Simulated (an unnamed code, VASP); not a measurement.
# ZrS2: VASP beside the unnamed code

One calculation is typed for both programs; each brings its own data sets. How far apart do they land? The cell is taken from a series of runs on this material, whose earlier steps may have relaxed, scaled, displaced or heated it; both programs get it as it stands.

Program: the unnamed code. Level of theory: plane waves, with VASP 6.6.1 beside it; LDA. Results are calculated unless marked as measured.

**1. Starting point**

The structure is trigonal, space group P-3m1 (No. 164). Conventional cell: a = 3.596 Å, b = 3.596 Å, c = 5.652 Å, α = 90.00°, β = 90.00°, γ = 120.00°. Nearest to Zr lie 6 S at 2.53 Å. S has 3 Zr at 2.53 Å nearest. Farther neighbours and most contacts between anions are not listed.

**2. The unnamed code: zone-centre phonons, LDA**

The unnamed code runs on its default PAW (the set named soft_2) files.

Second derivatives magnify differences that forces hide, and they need a tight electronic threshold.

File input.yaml:

```yaml
crystal:
  lattice:
    - [3.5959564154, 0.0, 0.0]
    - [-1.7979782068, 3.1141896071, 0.0]
    - [0.0, 0.0, 5.652428071]
  atoms:
    - { symbol: Zr, position: [0.0, 0.0, 0.0] }
    - { symbol: S, position: [0.6666666667, 0.3333333333, 0.743118446] }
    - { symbol: S, position: [0.3333333333, 0.6666666667, 0.256881554] }
kpoints:
  mp_grid: { grid: [9, 9, 6] }
hamiltonian:
  xc: lda
scf:
  occupations: { method: fixed }
output:
  eigenvalues: true
phonons:
  method: dfpt
  dielectric: true
  rigid_motions: translations
```

Command:

```
$ dft run input.yaml --threads 4 --pin off --max-ram 16384MiB --backend cpu --events-out ev --progress --plain --runs-dir out
```

Numbers of over 12 decimals in the logs are rounded to 6 here.

The log of the run:

```text
Engine: dft, aarch64-unknown-linux-gnu
Pseudopotentials: kind: paw
Pseudopotential: Zr, paw, valence charge 12, recommended cutoff 420 eV (normal), Zr.paw
Pseudopotential: S, paw, valence charge 6, recommended cutoff 420 eV (normal), S.paw
Functional definition: SPW92
  exchange = slater_x
  correlation = pw_c
Crystal: 3 atoms, lattice volume = 63.299 Å³
Basis set: ecut = 420 eV, 1231 PW (Γ), exchange–correlation on 50×50×80 points (8 copies of the dense FFT grid, shifted against one another)
Bands: 16, of which v1, the nominal top of the filled ones, is band 12 counted from 1 (11 counted from 0)
Symmetry: 12 space group operations
k-points: 140 of 486 (irreducible under 2 space group operations, time reversal used)
Non-local potential: Zr, projectors of the file, l = 0: 3, l = 1: 2, l = 2: 2, l = 3: 2
Non-local potential: S, projectors of the file, l = 0: 2, l = 1: 2, l = 2: 2
PAW form: soft (Blöchl's): semilocal exchange-correlation on the pseudo side does not see the compensation charge
PAW frozen core: Zr, regenerated for the run's functional, and the local potential with it (the file was generated under x = pbe(κ = 0.804, μ = 0.219515), c = pbe(β = 0.066725))
PAW frozen core: S, regenerated for the run's functional, and the local potential with it (the file was generated under x = pbe(κ = 0.804, μ = 0.219515), c = pbe(β = 0.066725))
PAW one-centre angular grid: Zr, 590 points (default); XC on 64 Gauss nodes
PAW one-centre angular grid: S, 110 points (default); XC on 64 Gauss nodes
Initial density: superposition of atomic densities (neutral atoms: chi_scale 0, normalization atom), corrected by the library's trained network
Initial wavefunctions: pseudopotential atomic-orbital guess
Functional: x = slater, c = lda
SCF iter   1: F=—  HF=-5821.282981 eV  |F-HF|=—  |Δ(HF+E_count)|=         —  Δρ=6.62e-3  dr2=4.02e-2  ethr=1.77e-3  ⟨swp⟩=4.7  Hψ=10969  notcnv=0  defer=222
preconditioner: auto → Resta (q_TF=auto, 2.321 Å⁻¹)  ε∞=6.6  [insulator: Δε(μ)=0.432 eV  Ē_g=7.882 eV  n_scr=22 (ndim 8)  ℏωp=18.7 eV  f_vac=0.007  ε∞_Penn≈6.6]
SCF iter   2: F=—  HF=-5821.275725 eV  |F-HF|=—  |Δ(HF+E_count)|=   7.26e-3  Δρ=2.97e-3  dr2=2.75e-3  ethr=1.67e-4  ⟨swp⟩=2.0  Hψ=3638  notcnv=0  defer=276
SCF iter   3: F=—  HF=-5821.275262 eV  |F-HF|=—  |Δ(HF+E_count)|=   4.64e-4  Δρ=1.30e-3  dr2=6.80e-4  ethr=1.15e-5  ⟨swp⟩=1.0  Hψ=2244  notcnv=0  defer=276
SCF iter   4: F=—  HF=-5821.275170 eV  |F-HF|=—  |Δ(HF+E_count)|=   9.20e-5  Δρ=1.39e-4  dr2=2.21e-5  ethr=2.83e-6  ⟨swp⟩=1.6  Hψ=2764  notcnv=0
SCF iter   5: F=—  HF=-5821.275171 eV  |F-HF|=—  |Δ(HF+E_count)|=   1.03e-6  Δρ=3.70e-5  dr2=1.05e-6  ethr=9.21e-8  ⟨swp⟩=2.4  Hψ=3344  notcnv=0
SCF iter   6: F=—  HF=-5821.275171 eV  |F-HF|=—  |Δ(HF+E_count)|=   1.97e-7  Δρ=5.39e-6  dr2=2.45e-8  ethr=4.39e-9  ⟨swp⟩=2.0  Hψ=3323  notcnv=0
SCF iter   7: F=—  HF=-5821.275171 eV  |F-HF|=—  |Δ(HF+E_count)|=   1.05e-8  Δρ=1.05e-6  dr2=9.79e-10  ethr=1.02e-10  ⟨swp⟩=2.7  Hψ=3654  notcnv=0
SCF iter   8: F=-5821.275171 eV  HF=-5821.275171 eV  |F-HF|=2.73e-12  |Δ(HF+E_count)|=  2.96e-10  Δρ=2.47e-7  dr2=4.37e-11  ethr=1.00e-12  ⟨swp⟩=7.0  Hψ=12533  notcnv=0
SCF 1 converged in 8 iterations: F = -5821.275171 eV  dr2 = 4.37e-11
  greatest PAW one-centre occupation: 0.997 electrons in one spin orbital (limit 2), on the Zr atom at site 0 (counted from 0), in its partial waves of l = 0
NSCF: frozen V_eff on 27 k-points
DFPT response loops at Γ: preconditioner auto → Resta (q_TF=auto, 2.321 Å⁻¹)  ε∞=10.9 (no band partly filled); β = 1.00, the filter's whole step (`scf.mixing.beta` (0.50) is not read by the response loops at its default; to damp them type it under 1.00, their step now; it binds the ground state too); Broyden in place of MSR1
── the response to a field inside a basis, on 12×12×8 k-points: an SCF that follows is theirs, and a resumed run solves both again ──
Bands: 13, of which v1, the nominal top of the filled ones, is band 12 counted from 1 (11 counted from 0)
k-points: 312 of 1152 (irreducible under 4 space group operations)
Initial density: handed on by an earlier stage of this run
Initial wavefunctions: pseudopotential atomic-orbital guess (no wavefunctions were taken with the density)
Eigensolver: Dense (312 Hₖ)
SCF iter   1: F=—  HF=-5821.274443 eV  |F-HF|=—  |Δ(HF+E_count)|=         —  Δρ=1.00e-4  dr2=6.24e-6  ethr=1.00e-1
preconditioner: auto → Resta (q_TF=auto, 2.321 Å⁻¹)  ε∞=9.7  [insulator: Δε(μ)=0.571 eV  Ē_g=6.321 eV  n_scr=22 (ndim 8)  ℏωp=18.7 eV  f_vac=0.004  ε∞_Penn≈9.7]
SCF iter   2: F=—  HF=-5821.274442 eV  |F-HF|=—  |Δ(HF+E_count)|=   9.56e-7  Δρ=4.77e-5  dr2=5.08e-7  ethr=2.60e-8
SCF iter   3: F=-5821.274442 eV  HF=-5821.274442 eV  |F-HF|=1.66e-9  |Δ(HF+E_count)|=   1.79e-8  Δρ=1.73e-5  dr2=6.78e-8  ethr=2.12e-9
SCF 1 converged in 3 iterations: F = -5821.274442 eV  dr2 = 6.78e-8
DFPT response loops at Γ: preconditioner auto → Resta (q_TF=auto, 2.321 Å⁻¹)  ε∞=10.2 (no band partly filled); β = 1.00, the filter's whole step (`scf.mixing.beta` (0.50) is not read by the response loops at its default; to damp them type it under 1.00, their step now; it binds the ground state too); Broyden in place of MSR1
WARN: field response: ε∞ stands inside a basis, on 12×12×8 points; the force constants stand on the 9×9×6 k-mesh, whose period is 12.54 times the interband length at k = (0.0000, 0.0000, 0.1667), direct gap 1.578 eV, under 14: take them and everything formed from them as unconverged, and compare with a denser kpoints.mp_grid
SCF converged after 8 iterations
Free energy (F): -5821.275171 eV
Harris-Foulkes:  -5821.275171 eV  (|F-HF|=2.73e-12)
Internal energy: -5821.275171 eV  (E = F + TS)
E sigma→0 (E₀):  -5821.275171 eV
Fermi energy:    8.062724 eV
--- Per-component energies (eV) ---
  E_band       = -146.713319
  E_kinetic    = 549.890029
  E_local      = -1204.129685  (includes V_loc(G=0)·N_el)
  E_nonlocal   = 141.055937
  E_hartree    = 414.168800
  E_xc         = -354.610212
  E_vxc        = -368.127641  (∫ρ·V_xc dr)
  E_paw        = -3986.193927  (= ΣΔE_a)
  E_vpaw       = -93.739505  (= ΣTr[D̂ρ^β])
  E_aug_tail   = 0.000025  (compensation charges beyond the density's cutoff)
  E_ewald      = -1382.132933
  E_core_change = 0.676796  (= ΣΔE_core)
  E_smearing   = -0.000000  (= −TS)
  E_closure    = 0.000000  (closes the sum)
  Σ components = -5821.275171   (vs F -5821.275171, Δ=0.00e0)
--- Band table (eV; the first three rows and the last of 140) ---
  k-point 0: bands = [... 8 lower, 4.9685, 7.8226, 7.8226, 8.0627, 9.3556, 9.3556, 10.0428, 12.7021]
  k-point 1: bands = [... 8 lower, 4.9845, 7.4937, 7.7629, 7.7629, 9.3407, 9.3407, 10.2577, 12.8454]
  k-point 2: bands = [... 8 lower, 5.0177, 6.4243, 7.6471, 7.6471, 9.3098, 9.3098, 10.4632, 13.1526]
  k-point 139: bands = [... 8 lower, 5.5213, 5.5231, 5.9599, 6.7414, 9.9031, 10.0367, 11.4468, 12.7308]
--- Phonons (Γ-DFPT): 4 representative perturbations + reference, on 140 of 486 k-points (Σ response iterations 12) ---
  k mesh reduced under 2 symmetry operations, with k and −k counted as one. Each operation leaves every solved perturbation unchanged. A smaller set is not considered because the run solves the response to a homogeneous field
  ASR residual: 2.040e-4 → 0.000e0 eV/Å²; symmetrization residual: 3.793e-6 eV/Å²
  ASR residual per site (eV/Å²): 2.04e-4 4.81e-5 4.81e-5
  Γ frequencies (cm⁻¹): 0.00 0.00 0.00 163.42 163.42 254.87 254.87 320.82 326.04
  ε∞ (high-frequency dielectric tensor):
       13.149103     0.000000     0.000000
        0.000000    13.149103     0.000000
        0.000000     0.000000     7.499979
  ε⁰ (static dielectric tensor: ions relaxed, cell fixed):
       51.435699     0.000000     0.000000
        0.000000    51.435699     0.000000
        0.000000     0.000000     8.466028
  ε⁰ − ε∞ (ionic part):
       38.286597     0.000000     0.000000
        0.000000    38.286597     0.000000
        0.000000     0.000000     0.966048
  softest optical mode at Γ: 163.42 cm⁻¹; the repairs (sum rule, projections) moved no ω² at Γ by more than (0.95 cm⁻¹)²
  Born effective charges Z* (e; rows j = field, columns β = displacement):
    site 0:
         7.03730    0.00000    0.00000
         0.00000    7.03730   -0.00000
         0.00000   -0.00000    2.23025
    site 1:
        -3.51865   -0.00000   -0.00000
        -0.00000   -3.51865    0.00000
        -0.00000    0.00000   -1.11513
    site 2:
        -3.51865   -0.00000   -0.00000
        -0.00000   -3.51865    0.00000
        -0.00000    0.00000   -1.11513
  Z* charge neutrality: 5.210e-3 e pre-enforcement
  solved inside a basis spanned on kpoints, on 12×12×8 k-points, its susceptibility summed on 18×18×10: ε∞ is read to err by 5.7e-2, Z* by 6.7e-2 e (field_mesh: kpoints solves on kpoints); Z* is corrected for what the basis lacks
  optical modes at Γ without the LO–TO term, one row a degenerate level:
      ω (cm⁻¹)  modes    IR ((D/Å)²/amu)
        163.42      2            60.6877
        254.87      2             0.0000
        320.82      1             0.0000
        326.04      1             3.0477
  optical modes at Γ + LO–TO along q̂ = [1.0000, 0.0000, 0.0000]:
      ω (cm⁻¹)  modes    IR ((D/Å)²/amu)
        163.42      1            30.3438
        254.87      2             0.0000
[...]
optical modes at Γ + LO–TO along q̂ = [0.0000, 1.0000, 0.0000]:
      ω (cm⁻¹)  modes    IR ((D/Å)²/amu)
[...]
254.87      2             0.0000
        320.82      1             0.0000
        323.21      1            30.3438
        326.04      1             3.0477
  optical modes at Γ + LO–TO along q̂ = [0.0000, 0.0000, 1.0000]:
      ω (cm⁻¹)  modes    IR ((D/Å)²/amu)
        163.42      2            60.6877
        254.87      2             0.0000
        320.82      1             0.0000
        346.40      1             3.0477
```

The job ended after 56 s (4 threads of Arm Neoverse V2, shared host; peak memory 1.2 GiB).

(Part 1 of 3 ends here.)

[Lines on the potential files, build, host, timing and source positions are cut from VASP's logs without a mark.]

[Logs are printed without paths, hosts, clocks, repeated set-up lines and the standing remarks that a program may print on its own settings, such as how far it seeks lower states.]

[Hosts, paths, dates, database ids (printed as entryN), source tags and the programs' standing remarks are cut or masked in the printed files.]

[VASP runs that did not converge can be left out without a line of their own.]
